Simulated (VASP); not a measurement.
# K2Pt (Immm) in VASP: notebook

The runs below take K2Pt through single point, with r2SCAN.

Program: VASP 6.6.1. These are calculated values, not measurements. Logs are shortened: lines on timing, memory, paths and dates and some standing lists are left out, and cuts for length are marked.

## Step 1: The cell of the first run

The structure is orthorhombic, space group Immm (No. 71). The conventional cell has a = 5.301 Å, b = 5.395 Å, c = 7.563 Å, α = 90.00°, β = 90.00°, γ = 90.00°. Within 4.3 Å of K (site symmetry mm2) lie 4 Pt at 3.26 to 3.29 Å and 6 K at 3.78 Å. Within 4.3 Å of Pt (site symmetry mmm) lie 8 K at 3.26 to 3.29 Å.

## Step 2: Single point, r2SCAN (strain +0.0175 x Voigt [0, 0, 0, 1, 0, 0])

POSCAR

```
K2Pt
1.0
    0.0000000000      3.8145509425      3.8145509425
    3.7814631400      0.0330878025      3.7814631400
    3.7814631400      3.7814631400      0.0330878025
K Pt
2 1
Direct
    0.7500000000      0.7500000000      0.7500000000
    0.2500000000      0.2500000000      0.2500000000
    0.0000000000      0.0000000000      0.0000000000
```

INCAR.step1

```
SYSTEM = K2Pt
PREC = Accurate
ENCUT = 520
ISMEAR = 0
SIGMA = 0.05
LREAL = .FALSE.
LASPH = .TRUE.
NELM = 100
NBANDS = 21
GGA = PE
ALGO = Normal
EDIFF = 1E-4
LWAVE = .TRUE.
LCHARG = .FALSE.
```

INCAR.step2

```
SYSTEM = K2Pt
PREC = Accurate
ENCUT = 520
EDIFF = 1E-6
ISMEAR = 0
SIGMA = 0.05
LREAL = .FALSE.
LASPH = .TRUE.
NELM = 100
ALGO = Normal
ISIF = 2
LWAVE = .FALSE.
LCHARG = .FALSE.
METAGGA = R2SCAN
LMIXTAU = .TRUE.
NBANDS = 21
ISTART = 1
```

KPOINTS

```
Automatic mesh
0
G
  6 6 6
  0 0 0
```

Potentials or basis: VASP PAW PBE potentials, release 64 (K_sv, Pt).

The run is started by

```bash
> cat potpaw_PBE.64/K_sv/POTCAR potpaw_PBE.64/Pt/POTCAR > POTCAR
> cp INCAR.step1 INCAR
> mpirun -np 1 vasp_std > vasp.out
> cp INCAR.step2 INCAR
> mpirun -np 1 vasp_std > vasp.out
```

OUTCAR:

```text
SYSTEM = K2Pt
   PREC = Accurate
   ENCUT = 520
   EDIFF = 1E-6
   ISMEAR = 0
   LREAL = .FALSE.
   LASPH = .TRUE.
   NELM = 100
   ISIF = 2
   METAGGA = R2SCAN
   ISTART = 1

 ion  position               nearest neighbor table
   1  0.750  0.750  0.750-   3 3.26   3 3.26   3 3.29   3 3.29   2 3.78   2 3.78   2 3.78   2 3.78
                             2 3.78   2 3.78
   2  0.250  0.250  0.250-   3 3.26   3 3.26   3 3.29   3 3.29   1 3.78   1 3.78   1 3.78   1 3.78
                             1 3.78   1 3.78
   3  0.000  0.000  0.000-   1 3.26   2 3.26   2 3.26   1 3.26   1 3.29   2 3.29   2 3.29   1 3.29

  LATTYP: Found a body centered orthorhombic cell.
 ALAT       =     5.3010032392
 B/A-ratio  =     1.0176544767
 C/A-ratio  =     1.4266971626

  Lattice vectors:

 A1 = (  -3.7814631400,   3.7814631400,   0.0330878025)
 A2 = (  -3.7814631400,  -3.7814631400,  -0.0330878025)
 A3 = (   3.7814631400,   0.0330878025,   3.7814631400)

Analysis of symmetry for initial positions (statically):
=====================================================================
 Subroutine PRICEL returns:
 Original cell was already a primitive cell.

 Routine SETGRP: Setting up the symmetry group for a
 body centered orthorhombic supercell.

 Subroutine GETGRP returns: Found  8 space group operations
 (whereof  8 operations were pure point group operations)
 out of a pool of  8 trial point group operations.

The static configuration has the point symmetry D_2h.

Analysis of symmetry for dynamics (positions and initial velocities):
=====================================================================
 Subroutine PRICEL returns:
 Original cell was already a primitive cell.

 Routine SETGRP: Setting up the symmetry group for a
 body centered orthorhombic supercell.

 Subroutine GETGRP returns: Found  8 space group operations
 (whereof  8 operations were pure point group operations)
 out of a pool of  8 trial point group operations.

The dynamic configuration has the point symmetry D_2h.

 Subroutine INISYM returns: Found  8 space group operations
 (whereof  8 operations are pure point group operations),
 and found     1 'primitive' translations

----------------------------------------------------------------------------------------

                                     Primitive cell

  volume of cell :     108.1375

  direct lattice vectors                    reciprocal lattice vectors
     0.000000000  3.814550942  3.814550942    -0.132223952  0.131077028  0.131077028
     3.781463140  0.033087802  3.781463140     0.132223952 -0.133391124  0.133391124
     3.781463140  3.781463140  0.033087802     0.132223952  0.133391124 -0.133391124

  length of vectors
     5.394589677  5.347898817  5.347898817     0.227696174  0.230368308  0.230368308

  position of ions in fractional coordinates (direct lattice)
     0.750000000  0.750000000  0.750000000
     0.250000000  0.250000000  0.250000000
     0.000000000  0.000000000  0.000000000

  ion indices of the primitive-cell ions
   primitive index   ion index
                 1           1
                 2           2
                 3           3

----------------------------------------------------------------------------------------

 KPOINTS: Automatic mesh

Automatic generation of k-mesh.
 Grid dimensions read from file:
 generate k-points for:    6    6    6

 Generating k-lattice:

  Cartesian coordinates                     Fractional coordinates (reciprocal lattice)
    -0.022037325  0.021846171  0.021846171     0.166666667  0.000000000  0.000000000
     0.022037325 -0.022231854  0.022231854     0.000000000  0.166666667  0.000000000
     0.022037325  0.022231854 -0.022231854     0.000000000  0.000000000  0.166666667

  Length of vectors
     0.037949362  0.038394718  0.038394718

  Shift w.r.t. Gamma in fractional coordinates (k-lattice)
     0.000000000  0.000000000  0.000000000

 Subroutine IBZKPT returns following result:
 ===========================================

 Found     46 irreducible k-points:

 Following reciprocal coordinates:
            Coordinates               Weight
  0.000000  0.000000  0.000000      1.000000
  0.166667  0.000000  0.000000      4.000000
  0.333333  0.000000 -0.000000      4.000000
  0.500000  0.000000  0.000000      2.000000
  0.000000  0.166667 -0.000000      4.000000
  0.166667  0.166667  0.000000      4.000000
[... 16 lines left out ...]
  0.500000  0.166667  0.166667      4.000000
 -0.333333  0.166667  0.166667      4.000000
 [... further k-points ...]
   k-points           NKPTS =     46   k-points in BZ     NKDIM =     46   number of bands    NBANDS=     21
   number of dos      NEDOS =    301   number of ions     NIONS =      3
   total plane-waves  NPLWV =  64000
   dimension x,y,z NGX =    40 NGY =   40 NGZ =   40
   dimension x,y,z NGXF=    80 NGYF=   80 NGZF=   80
   ions per type =               2   1
   NGX,Y,Z   is equivalent  to a cutoff of  12.33, 12.43, 12.43 a.u.
   NGXF,Y,Z  is equivalent  to a cutoff of  24.65, 24.87, 24.87 a.u.
 SYSTEM =  K2Pt
   PREC   = accura    normal or accurate (medium, high low for compatibility)
   ISTART =      1    job   : 0-new  1-cont  2-samecut
   ICHARG =      0    charge: 1-file 2-atom 10-const
   ISPIN  =      1    spin polarized calculation?
   LNONCOLLINEAR =      F non collinear calculations
   LSORBIT =      F    spin-orbit coupling
   LASPH  =      T    aspherical Exc in radial PAW
   ENCUT  =  520.0 eV  38.22 Ry    6.18 a.u.  10.03  9.94  9.94*2*pi/ulx,y,z
   NELM   =    100;   NELMIN=  2; NELMDL=  0     # of ELM steps
   EDIFF  = 0.1E-05   stopping-criterion for ELM
   LREAL  =      F    real-space projection
   EDIFFG = 0.1E-04   stopping-criterion for IOM
   NSW    =      0    number of steps for IOM
   IBRION =     -1    ionic relax: 0-MD 1-quasi-New 2-CG
   NFREE  =      0    steps in history (QN), initial steepest desc. (CG)
   ISIF   =      2    stress and relaxation
   ISYM   =      2    0-nonsym 1-usesym 2-fastsym
   POTIM  = 0.5000    time-step for ionic-motion
   TEBEG  =    0.0;   TEEND  =   0.0 temperature during run
   PSTRESS=    0.0 pullay stress
   NELECT =      28.0000    total number of electrons
   NUPDOWN=      -1.0000    fix difference up-down
   EMIN   =  10.00;   EMAX   =-10.00  energy-range for DOS
   EFERMI =   0.00;   METHOD = LEGACY
   ISMEAR =     0;   SIGMA  =   0.05  broadening in eV -4-tet -1-fermi 0-gaus
   EFERMI_NEDOS =   21; number of points for ismear=-14 and -15
   IALGO  =     38    algorithm
   IMIX   =      4    mixing-type and parameters
     AMIX     =   0.40;   BMIX     =  1.00
     AMIX_MAG =   1.60;   BMIX_MAG =  1.00
  volume/ion in A,a.u.               =      36.05       243.25
  Fermi-wavevector in a.u.,A,eV,Ry     =   1.043443  1.971821 14.813659  1.088773
  Thomas-Fermi vector in A             =   2.178152
   LORBIT       =      0    0 simple, 1 ext, 2 COOP (PROOUT), +10 PAW based schemes
   METAGGA = R2SCAN    functional components
   LHFCALC =     F    Hartree Fock is set to
   AEXX    =    0.0000 exact exchange contribution
   IVDW    =     0    specifies the selected vdW correction
   LEPSILON=     F    determine dielectric tensor
   LRPA    =     F    only Hartree local field effects (RPA)
 non-spin polarized calculation
 Gauss-broadening in eV      SIGMA  =   0.05
  energy-cutoff  :      520.00
  volume of cell :      108.14
 maximum number of plane-waves:      2926
   NGX = 21   NGY = 19   NGZ = 19

 number of electron      28.0000004 magnetization

 Free energy of the ion-electron system (eV)
  ---------------------------------------------------
  ext. energy  EPLUGINS =         0.00000000
  ---------------------------------------------------
  free energy    TOTEN  =       -63.61505350 eV

  energy without entropy =      -63.61505350  energy(sigma->0) =      -63.61505350

 E-fermi :   0.5020     XC(G=0):  -7.9970

 val. band max:        0.2494440013   @ k =   0.0000   0.5000   0.5000
 cond. band min:       1.7605805562   @ k =   0.5000   0.0000   0.0000
 fundamental gap:      1.5111365549
 Fermi energy:         0.5020074188

 k-point     1 :       0.0000    0.0000    0.0000
  band No.  band energies     occupation
      1     -30.9241      2.00000
      2     -30.8611      2.00000
      3     -13.7564      2.00000
      4     -13.7530      2.00000
      5     -13.7494      2.00000
      6     -13.5420      2.00000
[... 13 lines left out ...]
     20       6.5776      0.00000
     21       9.7943      0.00000

 k-point     2 :       0.1667    0.0000    0.0000
  band No.  band energies     occupation
      1     -30.9197      2.00000
      2     -30.8652      2.00000
      3     -13.7441      2.00000
      4     -13.7402      2.00000
      5     -13.7364      2.00000
      6     -13.5632      2.00000
[... 13 lines left out ...]
     20       7.0082      0.00000
     21       8.6603      0.00000

 k-point     3 :       0.3333    0.0000   -0.0000
  band No.  band energies     occupation
      1     -30.9078      2.00000
      2     -30.8765      2.00000
      3     -13.7136      2.00000
      4     -13.7034      2.00000
      5     -13.7004      2.00000
      6     -13.6158      2.00000
[... 13 lines left out ...]
     20       7.2206      0.00000
     21       7.7641      0.00000
[... 457 lines left out ...]
 k-point    23 :       0.5000    0.1667    0.1667
  band No.  band energies     occupation
      1     -30.9010      2.00000
      2     -30.8829      2.00000
      3     -13.7762      2.00000
      4     -13.6835      2.00000
      5     -13.6616      2.00000
      6     -13.6437      2.00000
[... 13 lines left out ...]
     20       7.3689      0.00000
     21       7.7188      0.00000

 k-point    24 :      -0.3333    0.1667    0.1667
  band No.  band energies     occupation
      1     -30.8971      2.00000
      2     -30.8867      2.00000
      3     -13.7510      2.00000
      4     -13.7308      2.00000
      5     -13.7153      2.00000
      6     -13.5893      2.00000
[... 13 lines left out ...]
     20       7.5305      0.00000
     21       7.6213      0.00000

 [... further k-points ...]

------------------------ aborting loop because EDIFF is reached ----------------------------------------

  FORCE on cell =-STRESS in cart. coord.  units (eV):
  Direction    XX          YY          ZZ          XY          YZ          ZX
  --------------------------------------------------------------------------------------
  -------------------------------------------------------------------------------------
  Total       -0.0302850     -0.0310791     -0.0310791      0.0000000     -0.1110826      0.0000000
  in kB       -0.4487055     -0.4604717     -0.4604717      0.0000000     -1.6458122      0.0000000
  external PRESSURE =      -0.4565497 kB  Pullay stress =       0.0000000 kB

 VOLUME and BASIS-vectors are now :
 -----------------------------------------------------------------------------
  energy-cutoff  :      520.00
  volume of cell :      108.14
      direct lattice vectors                 reciprocal lattice vectors
     0.000000000  3.814550942  3.814550942    -0.132223952  0.131077028  0.131077028
     3.781463140  0.033087802  3.781463140     0.132223952 -0.133391124  0.133391124
     3.781463140  3.781463140  0.033087802     0.132223952  0.133391124 -0.133391124

 POSITION                                       TOTAL-FORCE (eV/Angst)
 -----------------------------------------------------------------------------------
      5.67219      5.72183      5.72183         0.023593      0.000000      0.000000
      1.89073      1.90728      1.90728        -0.023593     -0.000000     -0.000000
      0.00000      0.00000      0.00000        -0.000000      0.000000     -0.000000
 -----------------------------------------------------------------------------------
    total drift:                               -0.000000     -0.000000      0.000000

  FREE ENERGIE OF THE ION-ELECTRON SYSTEM (eV)
  ---------------------------------------------------
  free  energy   TOTEN  =       -63.6150534981 eV

  energy  without entropy=      -63.6150534981  energy(sigma->0) =      -63.61505350
```

It took 7.5 min on 1 thread of Oxide Virtual Turin-like, shared host; peak memory 0.28 GiB.

What came out:

```
Free energy            : -63.6151 eV
Pressure               : 0.0 GPa
Largest force          : 0.024 eV/Å
Band gap on the k mesh : 1.51 eV (least direct gap 1.57 eV)
```

Forces in eV/Å, atoms in the order of the input:
```
K    0.024  0.000  0.000
K   -0.024  0.000  0.000
Pt   0.000  0.000  0.000
```

Stress tensor (GPa, compression positive):
```
-0.04  0.00  0.00
 0.00 -0.05 -0.16
 0.00 -0.16 -0.05
```

Levels at points of the mesh, in eV from the valence-band top:
```tsv
k point	band 12	band 13	band 14	band 15	band 16	band 17
(0.00, 0.00, 0.00)	-0.06	-0.05	-0.05	3.69	3.75	3.81
(0.50, 0.00, 0.00)	-0.13	-0.06	-0.06	1.51	4.43	4.49
(0.00, 0.50, 0.00)	-0.13	-0.06	-0.06	1.56	4.39	4.45
(0.50, 0.50, 0.00)	-0.05	-0.05	0.00	1.88	3.95	4.41
(0.00, 0.50, 0.50)	-0.05	-0.05	0.00	1.88	3.94	4.32
```

Caveat: the cell differs from its parent crystal (strain +0.0175 x Voigt [0, 0, 0, 1, 0, 0]); the PAW data sets were made with another functional, which shifts forces and pressure a little; spin-orbit coupling is left out, which moves the levels of the heavy elements.

## Step 3: Single point, r2SCAN (strain +0.0025 x Voigt [0, 0, 0, 1, 0, 0])

POSCAR

```
K2Pt
1.0
    0.0000000000      3.7861899689      3.7861899689
    3.7814631400      0.0047268289      3.7814631400
    3.7814631400      3.7814631400      0.0047268289
K Pt
2 1
Direct
    0.7500000000      0.7500000000      0.7500000000
    0.2500000000      0.2500000000      0.2500000000
    0.0000000000      0.0000000000      0.0000000000
```

INCAR.step1

```
SYSTEM = K2Pt
ALGO = Normal ; EDIFF = 1E-4
ENCUT = 520 ; GGA = PE
ISMEAR = 0 ; LASPH = .True.
LCHARG = .False. ; LREAL = .False.
LWAVE = .True. ; NBANDS = 21
NELM = 80 ; PREC = Accurate
SIGMA = 0.05
```

INCAR.step2

```
SYSTEM = K2Pt
ALGO = Normal ; EDIFF = 1E-7
ENCUT = 520 ; ISIF = 2
ISMEAR = 0 ; ISTART = 1
LASPH = .True. ; LCHARG = .False.
LMIXTAU = .True. ; LREAL = .False.
LWAVE = .False. ; METAGGA = R2SCAN
NBANDS = 21 ; NELM = 80
PREC = Accurate ; SIGMA = 0.05
```

KPOINTS

```
k-points
0
Gamma
  6 6 6
  0 0 0
```

Potentials or basis: VASP PAW PBE potentials, release 64 (K_sv, Pt).

The run is started by

```bash
> cat potpaw_PBE.64/K_sv/POTCAR potpaw_PBE.64/Pt/POTCAR > POTCAR
> cp INCAR.step1 INCAR
> mpirun -np 1 vasp_std > vasp.out
> cp INCAR.step2 INCAR
> mpirun -np 1 vasp_std > vasp.out
```

Wall time 10 min (1 thread of Oxide Virtual Turin-like, shared host); peak memory 0.28 GiB.

It converged, with:

```
Free energy            : -63.6160 eV
Pressure               : -0.1 GPa
Largest force          : 0.003 eV/Å
Band gap on the k mesh : 1.53 eV (least direct gap 1.59 eV)
```

Forces on the atoms (eV/Å):
```
K    0.003  0.000  0.000
K   -0.003  0.000  0.000
Pt   0.000  0.000  0.000
```

Levels at points of the mesh, in eV from the valence-band top:
```
           k point  band 11  band 12  band 13  band 14  band 15  band 16  band 17  band 18
(0.00, 0.00, 0.00)    -0.19    -0.05    -0.05    -0.05     3.74     3.75     3.76     5.71
(0.50, 0.00, 0.00)    -0.15    -0.13    -0.06    -0.06     1.53     4.44     4.45     6.48
(0.00, 0.50, 0.00)    -0.15    -0.13    -0.06    -0.06     1.54     4.43     4.44     6.48
(0.50, 0.50, 0.00)    -0.31    -0.05    -0.05     0.00     1.88     3.95     4.41     4.41
(0.00, 0.50, 0.50)    -0.31    -0.05    -0.05     0.00     1.88     3.95     4.40     4.43
```

Caveat: the cell differs from its parent crystal (strain +0.0025 x Voigt [0, 0, 0, 1, 0, 0]); the PAW data sets were made with another functional, which shifts forces and pressure a little; spin-orbit coupling is left out, which moves the levels of the heavy elements. A k mesh can miss the band edges.
